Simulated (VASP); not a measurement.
A run of VASP 6.6.1:

The input INCAR:

```
SYSTEM = TlS
ALGO = Fast ; EDIFF = 1E-6
ENCUT = 500 ; GGA = PE
ISIF = 2 ; ISMEAR = 0
LASPH = .True. ; LCHARG = .True.
LELF = .True. ; LREAL = .False.
LVHAR = .True. ; LWAVE = .False.
NELM = 60 ; PREC = Accurate
SIGMA = 0.02
```

File KPOINTS:

```
k-points
0
Gamma
  3 3 3
  0 0 0
```

The input POSCAR:

```
TlS
1.0
    2.0013342501      1.1554708680      7.3035166733
   -2.0013342501      1.1554708680      7.3035166733
    0.0000000000     -2.3109417361      7.3035166733
Tl S
2 2
Direct
    0.5000000000      0.5000000000      0.5000000000
    0.0000000000      0.0000000000      0.0000000000
    0.2648965400      0.2648965400      0.2648965400
    0.7351034600      0.7351034600      0.7351034600
```

Potentials or basis: VASP PAW PBE potentials, release 64 (Tl_d_GW, S_GW).

The run is started by

```sh
$ cat potpaw_PBE.64/Tl_d_GW/POTCAR potpaw_PBE.64/S_GW/POTCAR > POTCAR
$ mpirun -np 1 vasp_std > vasp.out
```

Hardware: 1 thread of AMD EPYC 9R45 96-Core Processor (Zen 5), on a shared host.

Question: How long does it take, and how much memory?

Answer: It took 55 s on 1 thread of AMD EPYC 9R45 96-Core Processor (Zen 5) (shared host), peak memory 0.4 GiB. Counts: scf iterations 16, k points 6.
